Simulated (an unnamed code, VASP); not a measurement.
# TiO2: VASP beside the unnamed code, part 2 of 3

Wanted: the spread between two codes on one cell, functional and k mesh. The cell is taken from a series of runs on this material, whose earlier steps may have relaxed, scaled, displaced or heated it; both programs get it as it stands.

VASP 6.6.1 and the unnamed code.

So far: The starting structure; VASP: relaxation of cell and atoms, PBEsol, pair 1.

## 3. The unnamed code: relaxation of cell and atoms, PBEsol, pair 1

Level of this step: the unnamed code beside VASP: Kohn-Sham DFT, plane waves, PBEsol (unnamed code).

The unnamed code runs on its PAW soft_1 files.

The same cell, functional and mesh now go to the unnamed code.

The input, input.yaml:

```yaml
crystal:
  lattice:
    - [4.5382558208, 0.0, 0.0]
    - [0.0, 5.4949216628, 0.0]
    - [0.0, 0.0, 4.8788343286]
  atoms:
    - { symbol: Ti, position: [0.0, 0.175281728, 0.25] }
    - { symbol: Ti, position: [0.5, 0.324718272, 0.75] }
    - { symbol: Ti, position: [0.0, 0.824718272, 0.75] }
    - { symbol: Ti, position: [0.5, 0.675281728, 0.25] }
    - { symbol: O, position: [0.2716447878, 0.3818627628, 0.4188065773] }
    - { symbol: O, position: [0.2283552122, 0.1181372372, 0.9188065773] }
    - { symbol: O, position: [0.7716447878, 0.1181372372, 0.5811934227] }
    - { symbol: O, position: [0.7283552122, 0.3818627628, 0.0811934227] }
    - { symbol: O, position: [0.7283552122, 0.6181372372, 0.5811934227] }
    - { symbol: O, position: [0.7716447878, 0.8818627628, 0.0811934227] }
    - { symbol: O, position: [0.2283552122, 0.8818627628, 0.4188065773] }
    - { symbol: O, position: [0.2716447878, 0.6181372372, 0.9188065773] }
kpoints:
  mp_grid: { grid: [4, 4, 4] }
hamiltonian:
  xc: pbesol
  pseudopotentials: { kind: paw, paw: { folder: soft_1 }, xc_functional: pbe }
scf:
  occupations: { method: fixed }
output:
  forces: true
  stress: true
  eigenvalues: true
basis:
  ecutwfc: 600.0
relax:
  adjacent_minimum: "off"
  f_tol: 0.001
  max_steps: 60
  cell: { stress_tol: 0.01 }
```

Run with:

```console
$ dft run input.yaml --threads 4 --pin off --max-ram 10240MiB --backend cpu --events-out ev --progress --plain --runs-dir out
```

Numbers of over 12 decimals in the logs are rounded to 6 here.

What it wrote:

```text
Engine: dft, aarch64-unknown-linux-gnu
Pseudopotentials: kind: paw
Pseudopotential: Ti, paw, valence charge 12, recommended cutoff 420 eV (normal), soft_1/Ti.paw
Pseudopotential: O, paw, valence charge 6, recommended cutoff 420 eV (normal), soft_1/O.paw
Functional definition: PBEsol
  exchange = pbesol_x
  correlation = pbesol_c
Crystal: 12 atoms, lattice volume = 121.665 Å³
Basis set: ecut = 600 eV, 4061 PW (Γ), exchange–correlation on 80×90×80 points (8 copies of the dense FFT grid, shifted against one another)
Bands: 60, of which v1, the nominal top of the filled ones, is band 48 counted from 1 (47 counted from 0)
Symmetry: 8 space group operations
Space group: Pbcn (ITA 60), of the structure as read, at distance tolerance 5.0e-5 Å
k-points: 27 of 64
Non-local potential: Ti, projectors of the file, l = 0: 3, l = 1: 2, l = 2: 3, l = 3: 1
Non-local potential: O, projectors of the file, l = 0: 2, l = 1: 2, l = 2: 1
PAW form: soft (Blöchl's): semilocal exchange-correlation on the pseudo side does not see the compensation charge
PAW frozen core: Ti, regenerated for the run's functional, and the local potential with it (the file was generated under x = pbe(κ = 0.804, μ = 0.219515), c = pbe(β = 0.066725))
PAW frozen core: O, regenerated for the run's functional, and the local potential with it (the file was generated under x = pbe(κ = 0.804, μ = 0.219515), c = pbe(β = 0.066725))
PAW one-centre angular grid: Ti, 590 points (default); XC on 64 Gauss nodes
PAW one-centre angular grid: O, 110 points (default); XC on 64 Gauss nodes
Initial density: superposition of atomic densities (chi_scale 0.1, normalization cell, long waves kept (reshape's long-wave potential 0.00 eV rms))
Initial wavefunctions: pseudopotential atomic-orbital guess
Functional: x = pbesol(κ = 0.804, μ = 0.123457), c = pbesol(β = 0.046)
SCF iter   1: F=—  HF=-14399.562247 eV  |F-HF|=—  |Δ(HF+E_count)|=         —  Δρ=5.56e-2  dr2=3.28e0  ethr=3.10e-3  ⟨swp⟩=3.5  Hψ=4690  notcnv=0  defer=182
preconditioner: auto → Resta (q_TF=auto, 2.623 Å⁻¹)  ε∞=8.6  [insulator: Δε(μ)=2.741 eV  Ē_g=9.768 eV  n_scr=30 (ndim 8)  ℏωp=26.9 eV  f_vac=0.000  ε∞_Penn≈8.6]
SCF iter   2: F=—  HF=-14399.438301 eV  |F-HF|=—  |Δ(HF+E_count)|=   1.24e-1  Δρ=3.35e-2  dr2=9.90e-1  ethr=3.10e-3  ⟨swp⟩=3.0  Hψ=2845  notcnv=0  defer=181
SCF iter   3: F=—  HF=-14399.425816 eV  |F-HF|=—  |Δ(HF+E_count)|=   1.25e-2  Δρ=2.07e-2  dr2=5.38e-1  ethr=1.03e-3  ⟨swp⟩=2.0  Hψ=2225  notcnv=0  defer=186
SCF iter   4: F=—  HF=-14399.371575 eV  |F-HF|=—  |Δ(HF+E_count)|=   5.42e-2  Δρ=4.02e-3  dr2=1.85e-2  ethr=5.61e-4  ⟨swp⟩=2.0  Hψ=2401  notcnv=0  defer=186
SCF iter   5: F=—  HF=-14399.379138 eV  |F-HF|=—  |Δ(HF+E_count)|=   7.56e-3  Δρ=1.37e-3  dr2=2.76e-3  ethr=1.93e-5  ⟨swp⟩=2.7  Hψ=2334  notcnv=0  defer=260
SCF iter   6: F=—  HF=-14399.380044 eV  |F-HF|=—  |Δ(HF+E_count)|=   9.06e-4  Δρ=2.80e-4  dr2=8.54e-5  ethr=2.87e-6  ⟨swp⟩=2.0  Hψ=2151  notcnv=0  defer=262
SCF iter   7: F=—  HF=-14399.379977 eV  |F-HF|=—  |Δ(HF+E_count)|=   6.68e-5  Δρ=5.34e-5  dr2=3.53e-6  ethr=8.90e-8  ⟨swp⟩=2.0  Hψ=2437  notcnv=0  defer=179
SCF iter   8: F=—  HF=-14399.379979 eV  |F-HF|=—  |Δ(HF+E_count)|=   1.82e-6  Δρ=1.43e-5  dr2=2.12e-7  ethr=3.68e-9  ⟨swp⟩=2.1  Hψ=2131  notcnv=0  defer=179
SCF iter   9: F=-14399.379979 eV  HF=-14399.379979 eV  |F-HF|=2.24e-10  |Δ(HF+E_count)|=   1.09e-8  Δρ=1.57e-6  dr2=2.08e-9  ethr=1.04e-10  ⟨swp⟩=10.5  Hψ=6880  notcnv=0
SCF 1 converged in 9 iterations: F = -14399.379979 eV  dr2 = 2.08e-9
  greatest PAW one-centre occupation: 0.999 electrons in one spin orbital (limit 2), on the Ti atom at site 2 (counted from 0), in its partial waves of l = 0
relax step   1: F+E_penalty+E_count = -14399.37997855 eV  Δ(F+E_penalty+E_count) = +0.000e0 eV  max|allowed force component| = 3.728e-3 eV/Å  Δτ_max = 0.0000 Å  P = +0.012 GPa  Ω = 121.665 Å³  (9 SCF iters, dr2 threshold 1.00e-7 eV, accepted)
[...]
relax step   3: F+E_penalty+E_count = -14399.37998298 eV  Δ(F+E_penalty+E_count) = -4.021e-7 eV  max|allowed force component| = 5.834e-4 eV/Å  Δτ_max = 0.0000 Å  P = -0.001 GPa  Ω = 121.672 Å³  energy of the carried Pulay correction = -8.706e-7 eV  (5 SCF iters, dr2 threshold 3.83e-10 eV, accepted)
[...]
relax step   4: F+E_penalty+E_count = -14399.37998395 eV  Δ(F+E_penalty+E_count) = -9.684e-7 eV  max|allowed force component| = 5.837e-4 eV/Å  Δτ_max = 0.0000 Å  P = -0.001 GPa  Ω = 121.672 Å³  stress off target by 4.19e-3 GPa  SCF on the basis re-selected at this cell (its energy is not comparable with the rows above)  (5 SCF iters)
basis re-selected at this cell: Δ(F+E_penalty+E_count) = -9.684e-7 eV, ΔP = +0.000 GPa vs the last step (what re-selecting the basis moved, of the pressure what is left beyond the Pulay correction that the steps carried, after the strain that the cell walked since its last selection, with what the two solves' SCF thresholds leave and, on support functions, any second-order correction that the steps lacked; it is no m [...]
SCF converged after 5 iterations
Free energy (F): -14399.379984 eV
Harris-Foulkes:  -14399.379984 eV  (|F-HF|=3.64e-12)
Internal energy: -14399.379984 eV  (E = F + TS)
E sigma→0 (E₀):  -14399.379984 eV
Fermi energy:    8.945395 eV
--- Per-component energies (eV) ---
  E_band       = -751.349774
  E_kinetic    = 2460.279348
  E_local      = -6155.800941  (includes V_loc(G=0)·N_el)
  E_nonlocal   = 655.576570
  E_hartree    = 2311.687373
  E_xc         = -1029.441482
  E_vxc        = -1309.602177  (∫ρ·V_xc dr)
  E_paw        = -5315.006365  (= ΣΔE_a)
  E_vpaw       = -1025.178823  (= ΣTr[D̂ρ^β])
  E_aug_tail   = 0.001470  (compensation charges beyond the density's cutoff)
  E_ewald      = -7327.515798
  E_core_change = 0.839841  (= ΣΔE_core)
  E_smearing   = -0.000000  (= −TS)
  E_closure    = 0.000000  (closes the sum)
  Σ components = -14399.379984   (vs F -14399.379984, Δ=0.00e0)
--- Forces (eV/Å), atoms counted from 1 ---
  atom   1  Ti     0.00000000     0.00042305     0.00000000
  atom   2  Ti     0.00000000    -0.00042305     0.00000000
  atom   3  Ti     0.00000000    -0.00042305     0.00000000
  atom   4  Ti     0.00000000     0.00042305     0.00000000
  atom   5  O     -0.00036976    -0.00028420    -0.00058371
  atom   6  O      0.00036976     0.00028420    -0.00058371
  atom   7  O     -0.00036976     0.00028420     0.00058371
  atom   8  O      0.00036976    -0.00028420     0.00058371
  atom   9  O      0.00036976     0.00028420     0.00058371
  atom  10  O     -0.00036976    -0.00028420     0.00058371
  atom  11  O      0.00036976    -0.00028420    -0.00058371
  atom  12  O     -0.00036976     0.00028420    -0.00058371
  max |Σ_I F_I| component: 4.07e-18 eV/Å
--- Stress (GPa, compression-positive) ---
       -0.004189       0.000000       0.000000
        0.000000      -0.001202       0.000000
        0.000000       0.000000       0.003399
  P = ⅓ Tr σ = -0.0007 GPa (-0.007 kbar)
--- Band table (eV; the first three rows and the last of 27) ---
  k-point 0: bands = [... 44 lower, 8.4175, 8.5389, 8.9303, 8.9454, 11.6654, 11.6714, 11.8132, 11.8366, ... 8 higher]
  k-point 1: bands = [... 44 lower, 8.1653, 8.6574, 8.7144, 8.8426, 11.7459, 11.8000, 11.8347, 11.8725, ... 8 higher]
  k-point 2: bands = [... 44 lower, 8.5090, 8.5090, 8.6496, 8.6496, 11.6059, 11.6059, 12.0507, 12.0507, ... 8 higher]
  k-point 26: bands = [... 44 lower, 8.1251, 8.1251, 8.1251, 8.1251, 12.0098, 12.0098, 12.0098, 12.0098, ... 8 higher]
--- Relaxed structure (3 steps of the walk, 3 accepted, 1 SCFs on fresh bases) ---
  F+E_penalty+E_count = -14399.37998395 eV   max|allowed force component| = 5.837e-4 eV/Å   (the final SCF, on the basis selected at the relaxed cell)
  cell:  # Å, volume = 121.6719 Å³
    - [4.538375, 0.0, 0.0]
    - [0.0, 5.495042, 0.0]
    - [0.0, 0.0, 4.878865]
  atoms:
    - { symbol: Ti, position: [0, 0.175236, 0.25] }
    - { symbol: Ti, position: [0.5, 0.324764, 0.75] }
    - { symbol: Ti, position: [0, 0.824764, 0.75] }
    - { symbol: Ti, position: [0.5, 0.675236, 0.25] }
    - { symbol: O, position: [0.271585, 0.381841, 0.418814] }
    - { symbol: O, position: [0.228415, 0.118159, 0.918814] }
    - { symbol: O, position: [0.771585, 0.118159, 0.581186] }
    - { symbol: O, position: [0.728415, 0.381841, 0.081186] }
    - { symbol: O, position: [0.728415, 0.618159, 0.581186] }
    - { symbol: O, position: [0.771585, 0.881841, 0.081186] }
    - { symbol: O, position: [0.228415, 0.881841, 0.418814] }
    - { symbol: O, position: [0.271585, 0.618159, 0.918814] }
```

Run time: 24 s. Hardware: 4 threads of Arm Neoverse V1, shared host; peak memory 0.75 GiB.

In the SCF lines HF is the Harris–Foulkes energy and dr2 the Hartree energy of the density residual, in eV; the loop may stop once dr2 is under the threshold and the program's other checks hold. Hψ counts applications of the Hamiltonian.

## 4. Comparison

Known differences besides the potentials themselves: fixed occupations in the unnamed code, narrow Gaussian smearing in VASP; the unnamed code makes its cores anew for this functional, VASP keeps those of its PBE data sets; the unnamed code adds a Pulay correction to the stress that steers its cell, VASP none. Total energies have different zeros and are not compared.

The two programs side by side:

```tsv
quantity	unnamed code	VASP	difference
volume (Å³)	121.67	121.85	-0.15 %
edge a after relaxation, in the typed setting (Å)	4.538	4.541	-0.05 %
edge b after relaxation, in the typed setting (Å)	5.495	5.495	-0.01 %
edge c after relaxation, in the typed setting (Å)	4.879	4.883	-0.09 %
```

## 5. VASP: relaxation of cell and atoms, PBEsol, pair 2

The relaxed volume is the usual yardstick between codes: in a stiff, nearly cubic crystal its relative difference is about their pressure difference at one cell divided by the bulk modulus.

The input, INCAR:

```
SYSTEM = TiO2
PREC = Accurate
ENCUT = 600
EDIFF = 1E-07
NELM = 120
ISMEAR = 0
SIGMA = 0.02
LREAL = .FALSE.
ALGO = Normal
GGA = PS
NBANDS = 60
LASPH = .TRUE.
LORBIT = 11
LWAVE = .FALSE.
LCHARG = .FALSE.
ISIF = 3
IBRION = 2
NSW = 80
EDIFFG = -0.005
GGA_COMPAT = .FALSE.
NELMIN = 4
EFERMI = MIDGAP
KPAR = 2
```

The input, POSCAR:

```
TiO2
1.0
    4.5404850000      0.0000000000      0.0000000000
    0.0000000000      5.4957480000      0.0000000000
    0.0000000000      0.0000000000      4.8815030000
Ti O
4 8
Direct
    0.0000000000      0.1751592322      0.2500000512
    0.5000001101      0.3248407678      0.7499999488
    0.0000000000      0.8248407678      0.7499999488
    0.5000001101      0.6751592322      0.2500000512
    0.2715562324      0.3821301486      0.4189019243
    0.2284436575      0.1178698514      0.9189018218
    0.7715563425      0.1178698514      0.5810980757
    0.7284437676      0.3821301486      0.0810981782
    0.7284437676      0.6178698514      0.5810980757
    0.7715563425      0.8821301486      0.0810981782
    0.2284436575      0.8821301486      0.4189019243
    0.2715562324      0.6178698514      0.9189018218
```

The input, KPOINTS:

```
Automatic mesh
0
Gamma
4 4 4
0 0 0
```

PAW data sets: Ti_sv and O (PBE family, release 64).

Run with:

```console
$ mpirun -np 2 vasp_std
```

What it wrote:

```text
[banner, memory and clock lines left out]
running    2 mpi-ranks, on    1 nodes
[...]
[... a notice as in an earlier step ...]

 LDA part: xc-table for (Slater+PW92), standard interpolation
 POSCAR, INCAR and KPOINTS ok, starting setup
[...]
entering main loop
       N       E                     dE             d eps       ncg     rms          rms(c)
DAV:   1     0.160271603593E+04    0.16027E+04   -0.51567E+04  3240   0.212E+03
DAV:   2     0.196704753105E+03   -0.14060E+04   -0.13346E+04  3248   0.635E+02
DAV:   3    -0.119353108426E+03   -0.31606E+03   -0.30312E+03  4108   0.254E+02
DAV:   4    -0.143645562517E+03   -0.24292E+02   -0.24216E+02  4672   0.767E+01
[...]
DAV:  15    -0.112297576102E+03    0.56666E-06   -0.30737E-05  4316   0.360E-02    0.496E-03
DAV:  16    -0.112297575599E+03    0.50305E-06   -0.17200E-06  3836   0.684E-03    0.238E-03
DAV:  17    -0.112297575663E+03   -0.64398E-07   -0.14761E-07  1820   0.260E-03
   1 F= -.11229758E+03 E0= -.11229758E+03  d E =-.112298E+03
[... from here on, the cycles between the ionic steps are left out ...]
   2 F= -.11229759E+03 E0= -.11229759E+03  d E =-.101293E-04
   3 F= -.11229761E+03 E0= -.11229761E+03  d E =-.383811E-04
   4 F= -.11229764E+03 E0= -.11229764E+03  d E =-.301439E-04
   5 F= -.11229766E+03 E0= -.11229766E+03  d E =-.465791E-04
   6 F= -.11229768E+03 E0= -.11229768E+03  d E =-.183024E-04
 trial-energy change:   -0.000018  1 .order   -0.000019   -0.000027   -0.000011
 step:   2.4803(harm=  1.9764)  dis= 0.00087  next Energy=  -112.297684 (dE=-0.237E-04)
 reached required accuracy - stopping structural energy minimisation
```

From OUTCAR (step 5):

```text
  Total        0.0030533      0.0224593      0.0164191      0.0000000      0.0000000     -0.0000000
  in kB        0.0401506      0.2953382      0.2159105      0.0000000      0.0000000     -0.0000000
  external PRESSURE =       0.1837998 kB  Pullay stress =       0.0000000 kB

 POSITION                                       TOTAL-FORCE (eV/Angst)
 -----------------------------------------------------------------------------------
      4.54017      0.96010      1.22088        -0.000000     -0.000657      0.000000
      2.27008      1.78750      3.66263         0.000000      0.000657      0.000000
      4.54017      4.53510      3.66263         0.000000      0.000657      0.000000
      2.27008      3.70770      1.22088        -0.000000     -0.000657      0.000000
      1.23328      2.09960      2.04520        -0.000746     -0.003228     -0.000614
      1.03680      0.64800      4.48696         0.000746      0.003228     -0.000614
      3.50336      0.64800      2.83830        -0.000746      0.003228      0.000614
      3.30689      2.09960      0.39655         0.000746     -0.003228      0.000614
      3.30689      3.39560      2.83830         0.000746      0.003228      0.000614
      3.50336      4.84720      0.39655        -0.000746     -0.003228      0.000614
      1.03680      4.84720      2.04520         0.000746     -0.003228     -0.000614
      1.23328      3.39560      4.48696        -0.000746      0.003228     -0.000614
 -----------------------------------------------------------------------------------
    total drift:                                0.001625     -0.002421      0.003962

  FREE ENERGIE OF THE ION-ELECTRON SYSTEM (eV)
  ---------------------------------------------------
  free  energy   TOTEN  =      -112.2976789255 eV

  energy  without entropy=     -112.2976789255  energy(sigma->0) =     -112.29767893

[... 2 parts as in an earlier step ...]

[... 2 further parts left out ...]
[key lines of the parts left out:]
E-fermi :   5.9254
```

## 6. The unnamed code: relaxation of cell and atoms, PBEsol, pair 2

The same cell, functional, mesh and smearing now go to the unnamed code.

The cell is taken from a series of runs on this material, whose earlier steps may have relaxed, scaled, displaced or heated it; both programs get it as it stands.

The input, input.yaml:

```yaml
crystal:
  lattice:
    - [4.540485357, 0.0, 0.0]
    - [0.0, 5.4957483824, 0.0]
    - [0.0, 0.0, 4.8815030131]
  atoms:
    - { symbol: Ti, position: [0.0, 0.1751592757, 0.25] }
    - { symbol: Ti, position: [0.5, 0.3248407243, 0.75] }
    - { symbol: Ti, position: [0.0, 0.8248407243, 0.75] }
    - { symbol: Ti, position: [0.5, 0.6751592757, 0.25] }
    - { symbol: O, position: [0.2715562985, 0.3821301756, 0.4189018341] }
    - { symbol: O, position: [0.2284437015, 0.1178698244, 0.9189018341] }
    - { symbol: O, position: [0.7715562985, 0.1178698244, 0.5810981659] }
    - { symbol: O, position: [0.7284437015, 0.3821301756, 0.0810981659] }
    - { symbol: O, position: [0.7284437015, 0.6178698244, 0.5810981659] }
    - { symbol: O, position: [0.7715562985, 0.8821301756, 0.0810981659] }
    - { symbol: O, position: [0.2284437015, 0.8821301756, 0.4189018341] }
    - { symbol: O, position: [0.2715562985, 0.6178698244, 0.9189018341] }
kpoints:
  mp_grid: { grid: [4, 4, 4] }
hamiltonian:
  xc: pbesol
  pseudopotentials: { kind: paw, paw: { folder: soft_1 }, xc_functional: pbe }
scf:
  occupations: { method: gaussian, width: 0.02 }
output:
  forces: true
  stress: true
  eigenvalues: true
  write_density: true
  write_potential: true
  elf: true
  volumetric_format: npy
basis:
  ecutwfc: 600.0
relax:
  adjacent_minimum: "off"
  f_tol: 0.005
  max_steps: 80
  cell: { stress_tol: 0.05 }
```

Run with:

```console
$ dft run input.yaml --threads 4 --pin off --max-ram 10240MiB --backend cpu --events-out ev --progress --plain --runs-dir out
```

What it wrote:

```text
[...]
Crystal: 12 atoms, lattice volume = 121.810 Å³
Basis set: ecut = 600 eV, 4069 PW (Γ), exchange–correlation on 80×90×80 points (8 copies of the dense FFT grid, shifted against one another)
Bands: 60, of which v1, the nominal top of the filled ones, is band 48 counted from 1 (47 counted from 0)
Symmetry: 8 space group operations
[...]
k-points: 27 of 64
[...]
- { symbol: O, position: [0.271645, 0.381863, 0.418807] }
    - { symbol: O, position: [0.228355, 0.118137, 0.918807] }
    - { symbol: O, position: [0.771645, 0.118137, 0.581193] }
    - { symbol: O, position: [0.728355, 0.381863, 0.081193] }
    - { symbol: O, position: [0.728355, 0.618137, 0.581193] }
    - { symbol: O, position: [0.771645, 0.881863, 0.081193] }
    - { symbol: O, position: [0.228355, 0.881863, 0.418807] }
    - { symbol: O, position: [0.271645, 0.618137, 0.918807] }
[key lines of the parts left out:]
SCF converged after 4 iterations
Free energy (F): -14399.379979 eV
Fermi energy:    10.277289 eV
P = ⅓ Tr σ = 0.0120 GPa (0.120 kbar)
```

Elapsed: 31 s, on 4 threads of Arm Neoverse V1, shared host; peak memory 0.76 GiB.

## 7. Side by side

Both answers:

```tsv
quantity	unnamed code	VASP	difference
volume (Å³)	121.67	121.84	-0.14 %
edge a after relaxation, in the typed setting (Å)	4.538	4.540	-0.04 %
edge b after relaxation, in the typed setting (Å)	5.495	5.495	-0.01 %
edge c after relaxation, in the typed setting (Å)	4.879	4.883	-0.10 %
```

[end of part 2 of 3]

[Lines on the potential files, build, host, timing and source positions are cut from VASP's logs without a mark.]

[Logs are printed without paths, hosts, clocks, repeated set-up lines and the standing remarks that a program may print on its own settings, such as how far it seeks lower states.]

[Hosts, paths, dates, database ids (printed as entryN), source tags and the programs' standing remarks are cut or masked in the printed files.]

[VASP runs that did not converge can be left out without a line of their own.]
